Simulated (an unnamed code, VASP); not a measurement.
# Cross-check of Si49C36O38 (amorphous SiO2 against SiC(0001), 5.9 A) between VASP and the unnamed code

One calculation is typed for both programs; each brings its own data sets. How far apart do they land? Of the first pair: The structure shown is the start of the unnamed-code relaxation below; VASP solves that cell, so the two are compared at the walk's first step.

Program: the unnamed code. Level of theory: plane waves, with VASP 6.6.1 beside it; PBE. Results are calculated unless marked as measured.

## Step 1: Starting point

The cell holds 123 atoms: 49 Si, 36 C and 38 O. Its edges and angles: a = 9.270 Å, b = 10.704 Å, c = 15.003 Å, α = 90.0°, β = 90.0°, γ = 90.0°. It derives from SiC (6 planes of 4H-SiC(0001)). A slab of 6 planes of 4H-SiC(0001) (starting lattice constant a = 3.09 A, c = 10.11 A), 9.27 x 10.70 A in plane. 51 atoms (13 Si, 38 O) packed at random between the slab and its periodic image at 2.2 g/cm^3 (a layer of 7.4 A) and pushed apart as soft spheres. Langevin MD at fixed cell with the MACE-MP-0b2 small potential (Batatia et al., arXiv:2401.00096), steps of 1.5 fs: 0.63 ps at 3200 K with the crystal held, 3200 to 1100 K in 1.8 ps with the crystal held, 1100 to 300 K in 0.9 ps with its inner planes held; soft walls kept the melt out of the crystal while it was held. Then all atoms and the cell's height relaxed. The structure's axis is c.

## Step 2: unnamed code: relaxation, PBE

The unnamed code runs on its default PAW (the set named soft_2) files.

The two programs are compared at the cell with which this relaxation starts, whose forces are those of its first step.

Input file input.yaml:

```yaml
crystal:
  lattice:
    - [9.27, 0.0, 0.0]
    - [0.0, 10.70407, 0.0]
    - [0.0, 0.0, 15.00275]
  atoms:
    - { symbol: Si, position: [0.00205, 0.00121, 0.05959] }
    - { symbol: Si, position: [0.99964, 0.99627, 0.40155] }
    - { symbol: Si, position: [0.99818, 0.16507, 0.22909] }
    - { symbol: C, position: [0.0004, 0.99667, 0.26968] }
    - { symbol: C, position: [0.00135, 0.1661, 0.10468] }
    - { symbol: C, position: [0.1662, 0.08459, 0.42795] }
    - { symbol: Si, position: [0.1651, 0.25049, 0.05982] }
    - { symbol: Si, position: [0.16644, 0.24887, 0.39177] }
    - { symbol: Si, position: [0.16522, 0.41865, 0.22106] }
    - { symbol: C, position: [0.16421, 0.25292, 0.26441] }
    - { symbol: C, position: [0.16583, 0.41965, 0.09326] }
    - { symbol: C, position: [0.98979, 0.33138, 0.42695] }
    - { symbol: Si, position: [0.0082, 0.51254, 0.04098] }
    - { symbol: Si, position: [0.9883, 0.50251, 0.38719] }
    - { symbol: Si, position: [0.00041, 0.66872, 0.21998] }
    - { symbol: C, position: [0.99947, 0.50166, 0.26029] }
    - { symbol: C, position: [0.00323, 0.67291, 0.09245] }
    - { symbol: C, position: [0.15319, 0.59011, 0.43468] }
    - { symbol: Si, position: [0.17601, 0.74995, 0.05353] }
    - { symbol: Si, position: [0.16593, 0.75754, 0.38867] }
    - { symbol: Si, position: [0.16806, 0.9181, 0.22562] }
    - { symbol: C, position: [0.16563, 0.75018, 0.26247] }
    - { symbol: C, position: [0.17055, 0.91651, 0.0969] }
    - { symbol: C, position: [0.99811, 0.82483, 0.44367] }
    - { symbol: Si, position: [0.33784, 0.99981, 0.06315] }
    - { symbol: Si, position: [0.33111, 0.00095, 0.39405] }
    - { symbol: Si, position: [0.33161, 0.16782, 0.22512] }
    - { symbol: C, position: [0.33647, 0.0015, 0.26382] }
    - { symbol: C, position: [0.33412, 0.16718, 0.09833] }
    - { symbol: C, position: [0.50382, 0.09098, 0.43223] }
[... 87 atom lines left out ...]
    - { symbol: O, position: [0.05623, 0.14562, 0.63273] }
    - { symbol: O, position: [0.47511, 0.39061, 0.80142] }
    - { symbol: O, position: [0.81997, 0.76462, 0.94076] }
    - { symbol: O, position: [0.7461, 0.66414, 0.79196] }
    - { symbol: O, position: [0.15083, 0.23613, 0.94938] }
    - { symbol: O, position: [0.03201, 0.55028, 0.93309] }
kpoints:
  mp_grid: { grid: [1, 1, 1] }
hamiltonian:
  xc: pbe
scf:
  occupations: { method: fermi_dirac, width: 0.025 }
output:
  forces: true
relax:
  f_tol: 0.08
  max_steps: 90
  cell: { fix: [a, b, alpha, beta, gamma] }
```

Command:

```
$ dft run input.yaml --threads 4 --pin off --max-ram 8192MiB --backend cpu --events-out ev --progress --plain --runs-dir out
```

Numbers of over 12 decimals in the logs are rounded to 6 here.

What it wrote:

```text
Engine: dft, x86_64-unknown-linux-gnu
Pseudopotentials: kind: paw
Pseudopotential: Si, paw, valence charge 4, recommended cutoff 420 eV (normal), Si.paw
Pseudopotential: C, paw, valence charge 4, recommended cutoff 420 eV (normal), C.paw
Pseudopotential: O, paw, valence charge 6, recommended cutoff 420 eV (normal), O.paw
Functional definition: PBE
  parameter kappa = 0.804
  parameter beta = 0.066725
  exchange = pbe_x(kappa = kappa, mu = beta*pi^2/3)
  correlation = pbe_c(beta = beta)
Crystal: 123 atoms, lattice volume = 1488.674 Å³
Basis set: ecut = 420 eV, 29155 PW (Γ), exchange–correlation on 128×144×216 points (8 copies of the dense FFT grid, shifted against one another)
Bands: 407, of which v1, the nominal top of the filled ones, is band 284 counted from 1 (283 counted from 0)
Symmetry: 1 space group operations
Space group: P1 (ITA 1), of the structure as read, at distance tolerance 1.1e-4 Å
k-points: 1
Non-local potential: Si, projectors of the file, l = 0: 2, l = 1: 2, l = 2: 2
Non-local potential: C, projectors of the file, l = 0: 2, l = 1: 2, l = 2: 1
Non-local potential: O, projectors of the file, l = 0: 2, l = 1: 2, l = 2: 1
PAW form: soft (Blöchl's): semilocal exchange-correlation on the pseudo side does not see the compensation charge
PAW one-centre angular grid: Si, 110 points (default); XC on 64 Gauss nodes
PAW one-centre angular grid: C, 110 points (default); XC on 64 Gauss nodes
PAW one-centre angular grid: O, 110 points (default); XC on 64 Gauss nodes
Initial density: superposition of atomic densities (neutral atoms: chi_scale 0, normalization atom), corrected by the library's trained network
Initial wavefunctions: pseudopotential atomic-orbital guess
Functional: x = pbe(κ = 0.804, μ = 0.219515), c = pbe(β = 0.066725)
SCF iter   1: F=—  HF=-61767.954656 eV  |F-HF|=—  |Δ(HF+E_count)|=         —  Δρ=3.57e-2  dr2=5.99e1  ethr=1.77e-3  ⟨swp⟩=7.0  Hψ=1835  notcnv=0  defer=106
preconditioner: auto → LDOS  [insulator: Δε(μ)=0.057 eV  Ē_g=13.444 eV  σ=0.025 eV  W_gap=0.51  n_scr=318 (ndim 8)  ℏωp=22.9 eV  f_vac=0.093  D(μ)=34.39/eV (n_scr^D=208)  ε∞_Penn≈3.9  β→1.0]
SCF iter   2: F=—  HF=-61768.039706 eV  |F-HF|=—  |Δ(HF+E_count)|=   8.50e-2  Δρ=4.18e-2  dr2=7.69e1  ethr=1.77e-3  ⟨swp⟩=2.0  Hψ=486  notcnv=0  defer=112
SCF iter   3: F=—  HF=-61766.778892 eV  |F-HF|=—  |Δ(HF+E_count)|=    1.26e0  Δρ=2.70e-2  dr2=2.40e1  ethr=1.77e-3  ⟨swp⟩=2.0  Hψ=303  notcnv=0  defer=112
SCF iter   4: F=—  HF=-61766.924292 eV  |F-HF|=—  |Δ(HF+E_count)|=   1.45e-1  Δρ=3.25e-2  dr2=3.81e1  ethr=1.77e-3  ⟨swp⟩=1.0  Hψ=469  notcnv=0  defer=108
SCF iter   5: F=—  HF=-61766.342315 eV  |F-HF|=—  |Δ(HF+E_count)|=   5.82e-1  Δρ=1.88e-2  dr2=9.90e0  ethr=1.77e-3  ⟨swp⟩=1.0  Hψ=295  notcnv=0  defer=108
SCF iter   6: F=—  HF=-61766.571706 eV  |F-HF|=—  |Δ(HF+E_count)|=   2.29e-1  Δρ=2.49e-2  dr2=2.03e1  ethr=1.74e-3  ⟨swp⟩=1.0  Hψ=295  notcnv=0  defer=108
SCF iter   7: F=—  HF=-61766.339804 eV  |F-HF|=—  |Δ(HF+E_count)|=   2.32e-1  Δρ=2.14e-2  dr2=6.07e0  ethr=1.74e-3  ⟨swp⟩=1.0  Hψ=469  notcnv=0  defer=109
SCF iter   8: F=—  HF=-61766.220618 eV  |F-HF|=—  |Δ(HF+E_count)|=   1.19e-1  Δρ=8.10e-3  dr2=1.78e0  ethr=1.07e-3  ⟨swp⟩=1.0  Hψ=295  notcnv=0  defer=112
SCF iter   9: F=—  HF=-61766.258277 eV  |F-HF|=—  |Δ(HF+E_count)|=   3.77e-2  Δρ=1.66e-2  dr2=7.11e0  ethr=3.13e-4  ⟨swp⟩=1.0  Hψ=295  notcnv=0  defer=112  recentre
SCF iter  10: F=—  HF=-61766.240454 eV  |F-HF|=—  |Δ(HF+E_count)|=   1.78e-2  Δρ=1.36e-2  dr2=5.95e0  ethr=3.13e-4  ⟨swp⟩=1.0  Hψ=295  notcnv=0  defer=112
SCF iter  11: F=—  HF=-61766.217416 eV  |F-HF|=—  |Δ(HF+E_count)|=   2.30e-2  Δρ=1.17e-2  dr2=4.49e0  ethr=3.13e-4  ⟨swp⟩=1.0  Hψ=469  notcnv=0  defer=112
SCF iter  12: F=—  HF=-61766.202994 eV  |F-HF|=—  |Δ(HF+E_count)|=   1.44e-2  Δρ=2.87e-3  dr2=2.34e-1  ethr=3.13e-4  ⟨swp⟩=1.0  Hψ=295  notcnv=0  defer=112
SCF iter  13: F=—  HF=-61766.204569 eV  |F-HF|=—  |Δ(HF+E_count)|=   1.58e-3  Δρ=3.84e-3  dr2=3.72e-1  ethr=4.11e-5  ⟨swp⟩=1.0  Hψ=295  notcnv=0  defer=112
SCF iter  14: F=—  HF=-61766.205478 eV  |F-HF|=—  |Δ(HF+E_count)|=   9.09e-4  Δρ=4.42e-3  dr2=3.96e-1  ethr=4.11e-5  ⟨swp⟩=1.0  Hψ=295  notcnv=0  defer=112
SCF iter  15: F=—  HF=-61766.202856 eV  |F-HF|=—  |Δ(HF+E_count)|=   2.62e-3  Δρ=1.94e-3  dr2=6.44e-2  ethr=4.11e-5  ⟨swp⟩=1.0  Hψ=295  notcnv=0  defer=112
SCF iter  16: F=—  HF=-61766.202290 eV  |F-HF|=—  |Δ(HF+E_count)|=   5.66e-4  Δρ=1.44e-3  dr2=2.89e-2  ethr=1.13e-5  ⟨swp⟩=1.0  Hψ=295  notcnv=0  defer=112
SCF iter  17: F=—  HF=-61766.201828 eV  |F-HF|=—  |Δ(HF+E_count)|=   4.63e-4  Δρ=7.23e-4  dr2=6.84e-3  ethr=5.08e-6  ⟨swp⟩=1.0  Hψ=295  notcnv=0  defer=112
SCF iter  18: F=—  HF=-61766.201577 eV  |F-HF|=—  |Δ(HF+E_count)|=   2.50e-4  Δρ=4.60e-4  dr2=3.51e-3  ethr=1.20e-6  ⟨swp⟩=1.0  Hψ=295  notcnv=0  defer=112
[...]
- { symbol: C, position: [0.00419905, 0.671030, 0.096294] }
    - { symbol: C, position: [0.156419, 0.588614, 0.436161] }
    - { symbol: Si, position: [0.174400, 0.747909, 0.055516] }
    - { symbol: Si, position: [0.165543, 0.752288, 0.391286] }
    - { symbol: Si, position: [0.167011, 0.917247, 0.227954] }
    - { symbol: C, position: [0.167512, 0.750205, 0.263994] }
    - { symbol: C, position: [0.170091, 0.915850, 0.097779] }
    - { symbol: C, position: [1.000496, 0.823583, 0.447486] }
    - { symbol: Si, position: [0.338812, 0.999793, 0.083472] }
    - { symbol: Si, position: [0.335759, 0.00104415, 0.395748] }
    - { symbol: Si, position: [0.335096, 0.170038, 0.226170] }
    - { symbol: C, position: [0.337876, 0.000777213, 0.262585] }
    - { symbol: C, position: [0.337227, 0.169184, 0.097363] }
    - { symbol: C, position: [0.503721, 0.091288, 0.430860] }
    - { symbol: Si, position: [0.504517, 0.250898, 0.055925] }
    - { symbol: Si, position: [0.499174, 0.254710, 0.387417] }
    - { symbol: Si, position: [0.499953, 0.418941, 0.222942] }
    - { symbol: C, position: [0.503798, 0.251807, 0.261201] }
    - { symbol: C, position: [0.503813, 0.416078, 0.099993] }
    - { symbol: C, position: [0.330939, 0.335377, 0.416885] }
    - { symbol: Si, position: [0.339268, 0.498390, 0.057196] }
    - { symbol: Si, position: [0.327541, 0.504161, 0.396506] }
    - { symbol: Si, position: [0.336650, 0.668346, 0.221265] }
    - { symbol: C, position: [0.332191, 0.503242, 0.266439] }
    - { symbol: C, position: [0.341858, 0.666727, 0.094136] }
    - { symbol: C, position: [0.502208, 0.583835, 0.428325] }
    - { symbol: Si, position: [0.510075, 0.747188, 0.047591] }
    - { symbol: Si, position: [0.501453, 0.752738, 0.389163] }
    - { symbol: Si, position: [0.504737, 0.915072, 0.221874] }
    - { symbol: C, position: [0.503001, 0.748893, 0.261252] }
    - { symbol: C, position: [0.506523, 0.914972, 0.092462] }
    - { symbol: C, position: [0.333743, 0.833710, 0.417148] }
    - { symbol: Si, position: [0.676170, -0.00606212, 0.046953] }
    - { symbol: Si, position: [0.668462, 1.001758, 0.390858] }
    - { symbol: Si, position: [0.668031, 0.166571, 0.216586] }
    - { symbol: C, position: [0.666173, 0.00201814, 0.262056] }
    - { symbol: C, position: [0.671397, 0.164222, 0.088062] }
    - { symbol: C, position: [0.835780, 0.083672, 0.418210] }
    - { symbol: Si, position: [0.841045, 0.248650, 0.053122] }
    - { symbol: Si, position: [0.827888, 0.250747, 0.386345] }
    - { symbol: Si, position: [0.836172, 0.419034, 0.215126] }
    - { symbol: C, position: [0.830086, 0.253134, 0.260150] }
    - { symbol: C, position: [0.840313, 0.419683, 0.084860] }
    - { symbol: C, position: [0.662807, 0.341717, 0.432616] }
    - { symbol: Si, position: [0.666646, 0.498511, 0.050663] }
    - { symbol: Si, position: [0.668797, 0.503325, 0.382636] }
    - { symbol: Si, position: [0.669887, 0.667232, 0.219638] }
    - { symbol: C, position: [0.668842, 0.500175, 0.258363] }
    - { symbol: C, position: [0.673458, 0.665468, 0.093923] }
    - { symbol: C, position: [0.831941, 0.582577, 0.417866] }
[...]
- { symbol: C, position: [0.834941, 0.750299, 0.265977] }
    - { symbol: C, position: [0.840460, 0.917839, 0.099212] }
    - { symbol: C, position: [0.667228, 0.836037, 0.419021] }
[...]
- { symbol: Si, position: [0.125599, 0.645361, 0.869266] }
    - { symbol: Si, position: [0.143482, 0.131987, 0.725369] }
    - { symbol: Si, position: [0.589120, 0.112942, 0.615673] }
    - { symbol: Si, position: [0.907700, 0.210283, 0.600412] }
    - { symbol: Si, position: [0.740043, 0.677453, 0.687486] }
    - { symbol: Si, position: [0.015326, 0.162890, 0.908588] }
    - { symbol: Si, position: [0.489118, 0.407251, 0.905277] }
    - { symbol: Si, position: [0.189433, 0.840143, 0.726168] }
    - { symbol: O, position: [0.273938, 0.234465, 0.720458] }
    - { symbol: O, position: [0.682197, 0.534092, 0.662378] }
    - { symbol: O, position: [0.556074, 0.219609, 0.688911] }
    - { symbol: O, position: [0.884124, 0.699765, 0.622170] }
    - { symbol: O, position: [0.858862, 0.317770, 0.679133] }
    - { symbol: O, position: [0.188290, 0.741819, 0.947624] }
    - { symbol: O, position: [0.016895, 0.019552, 0.948903] }
    - { symbol: O, position: [0.766571, 0.117992, 0.598747] }
    - { symbol: O, position: [0.818647, 0.397115, 0.816144] }
    - { symbol: O, position: [0.125478, 0.827054, 0.624789] }
    - { symbol: O, position: [0.492592, 0.264234, 0.947057] }
    - { symbol: O, position: [0.353108, 0.484584, 0.948408] }
    - { symbol: O, position: [0.961129, 0.308843, 0.524179] }
    - { symbol: O, position: [0.499265, 0.134607, 0.522599] }
    - { symbol: O, position: [0.593852, 0.891335, 0.803566] }
    - { symbol: O, position: [0.515689, 0.987368, 0.651612] }
    - { symbol: O, position: [0.537456, 0.746455, 0.939664] }
    - { symbol: O, position: [0.087777, 0.762680, 0.795833] }
    - { symbol: O, position: [0.867514, 0.231754, 0.944321] }
    - { symbol: O, position: [0.195254, 0.991512, 0.746988] }
    - { symbol: O, position: [0.616032, 0.769203, 0.647044] }
    - { symbol: O, position: [0.358681, 0.799531, 0.723888] }
    - { symbol: O, position: [0.119535, 0.611529, 0.530041] }
    - { symbol: O, position: [0.027047, 0.170523, 0.802358] }
[...]
- { symbol: O, position: [0.204444, 0.550488, 0.804306] }
    - { symbol: O, position: [0.658776, 0.365992, 0.528063] }
    - { symbol: O, position: [0.049234, 0.133789, 0.632775] }
    - { symbol: O, position: [0.472481, 0.391240, 0.800194] }
    - { symbol: O, position: [0.825907, 0.759375, 0.944117] }
    - { symbol: O, position: [0.749643, 0.703163, 0.794296] }
    - { symbol: O, position: [0.155647, 0.237399, 0.950166] }
    - { symbol: O, position: [0.024896, 0.547032, 0.937825] }
```

Wall time 8.3 min (4 threads of AMD EPYC 9R14 (Zen 4), shared host); peak memory 2.1 GiB.

Reading the cycles: dr2 is the Hartree energy of the density residual (eV), the measure of convergence; HF is the Harris–Foulkes estimate of the energy, which meets the free energy F at convergence.

## Step 3: VASP: single point, PBE, start cell, pair 1

The same cell, functional, mesh and smearing now go to VASP, with its own data sets.

Lines of VASP's logs that name or quote its potential files are left out.

Input file INCAR:

```
SYSTEM = Si49C36O38
PREC = Accurate
ENCUT = 520
EDIFF = 1E-06
NELM = 120
ISMEAR = -1
SIGMA = 0.025
LREAL = Auto
ALGO = Normal
GGA = PE
NBANDS = 384
LORBIT = 11
LWAVE = .FALSE.
LCHARG = .FALSE.
ISIF = 2
LASPH = .TRUE.
GGA_COMPAT = .FALSE.
NCORE = 4
```

Input file POSCAR:

```
Si49C36O38
1.0
    9.2700000000      0.0000000000      0.0000000000
    0.0000000000     10.7040700000      0.0000000000
    0.0000000000      0.0000000000     15.0027500000
Si C O
49 36 38
Direct
    0.0020496224      0.0012144913      0.0595890753
    0.9996440129      0.9962659063      0.4015530486
    0.9981769148      0.1650680536      0.2290913333
    0.1651024811      0.2504935039      0.0598223659
    0.1664401294      0.2488679540      0.3917681758
    0.1652211435      0.4186538391      0.2210594724
    0.0081984898      0.5125433597      0.0409791538
    0.9882955771      0.5025097930      0.3871890153
    0.0004099245      0.6687175999      0.2199796704
    0.1760086300      0.7499483841      0.0535301861
    0.1659331176      0.7575436259      0.3886687441
    0.1680582524      0.9180993772      0.2256186366
    0.3378425027      0.9998066156      0.0631484228
    0.3311111111      0.0009529086      0.3940477579
    0.3316073355      0.1678240146      0.2251187282
    0.5022437972      0.2500263918      0.0589425272
    0.4882847896      0.2581074302      0.3881688357
    0.4976051780      0.4185230478      0.2251720518
    0.3373786408      0.4979320950      0.0596890570
    0.3219525351      0.5004077888      0.3923414041
    0.3344444444      0.6689885249      0.2219193148
    0.5095253506      0.7467253110      0.0484177901
    0.4994498382      0.7565440062      0.3906417157
    0.5005501618      0.9160721109      0.2224925430
    0.6704962244      0.0022141111      0.0508506774
    0.6699892125      0.9987042312      0.3901218110
    0.6651132686      0.1679828327      0.2223725650
    0.8381014024      0.2493444082      0.0580293613
    0.8212729234      0.2469527946      0.3867824232
    0.8349406688      0.4192984538      0.2159670727
[... 87 atom lines left out ...]
    0.0562351672      0.1456175081      0.6327306660
    0.4751132686      0.3906084321      0.8014197397
    0.8199676375      0.7646157023      0.9407608605
    0.7460949299      0.6641399019      0.7919614737
    0.1508306365      0.2361344797      0.9493792805
    0.0320064725      0.5502766705      0.9330889337
```

Input file KPOINTS:

```
Automatic mesh
0
Gamma
1 1 1
0 0 0
```

The projector-augmented-wave data sets are Si, C and O (PBE family, release 64).

Command:

```
$ mpirun -np 16 vasp_gam
```

What it wrote:

```text
[banner, memory and clock lines left out]
running   16 mpi-ranks, on    1 nodes
[...]
LDA part: xc-table for (Slater+PW92), standard interpolation
 POSCAR, INCAR and KPOINTS ok, starting setup
[...]
entering main loop
       N       E                     dE             d eps       ncg     rms          rms(c)
DAV:   1     0.425986696150E+04    0.42599E+04   -0.31719E+05   776   0.143E+03
DAV:   2    -0.577065321591E+03   -0.48369E+04   -0.45719E+04   936   0.324E+02
DAV:   3    -0.100313866186E+04   -0.42607E+03   -0.42022E+03   936   0.959E+01
DAV:   4    -0.101450563627E+04   -0.11367E+02   -0.11304E+02   936   0.170E+01
[...]
DAV:  40    -0.895911266875E+03    0.58376E-05   -0.12373E-05   512   0.287E-03    0.265E-02
DAV:  41    -0.895911267900E+03   -0.10246E-05   -0.18175E-06   488   0.103E-03    0.935E-03
DAV:  42    -0.895911268577E+03   -0.67696E-06   -0.20155E-06   432   0.795E-04
   1 F= -.89591127E+03 E0= -.89579634E+03  d E =-.229848E+00
```

OUTCAR, selected parts (step 3):

```text
  FREE ENERGIE OF THE ION-ELECTRON SYSTEM (eV)
  ---------------------------------------------------
  free  energy   TOTEN  =      -895.9112685769 eV

  energy  without entropy=     -895.6814202291  energy(sigma->0) =     -895.79634440
```

The run ends at a pressure of 1.20 GPa, with forces up to 2.0 eV/Å.

(Continued in part 2 of 2.)

[Lines on the potential files, build, host, timing and source positions are cut from VASP's logs without a mark.]

[Logs are printed without paths, hosts, clocks, repeated set-up lines and the standing remarks that a program may print on its own settings, such as how far it seeks lower states.]

[Hosts, paths, dates, database ids (printed as entryN), source tags and the programs' standing remarks are cut or masked in the printed files.]

[VASP runs that did not converge can be left out without a line of their own.]
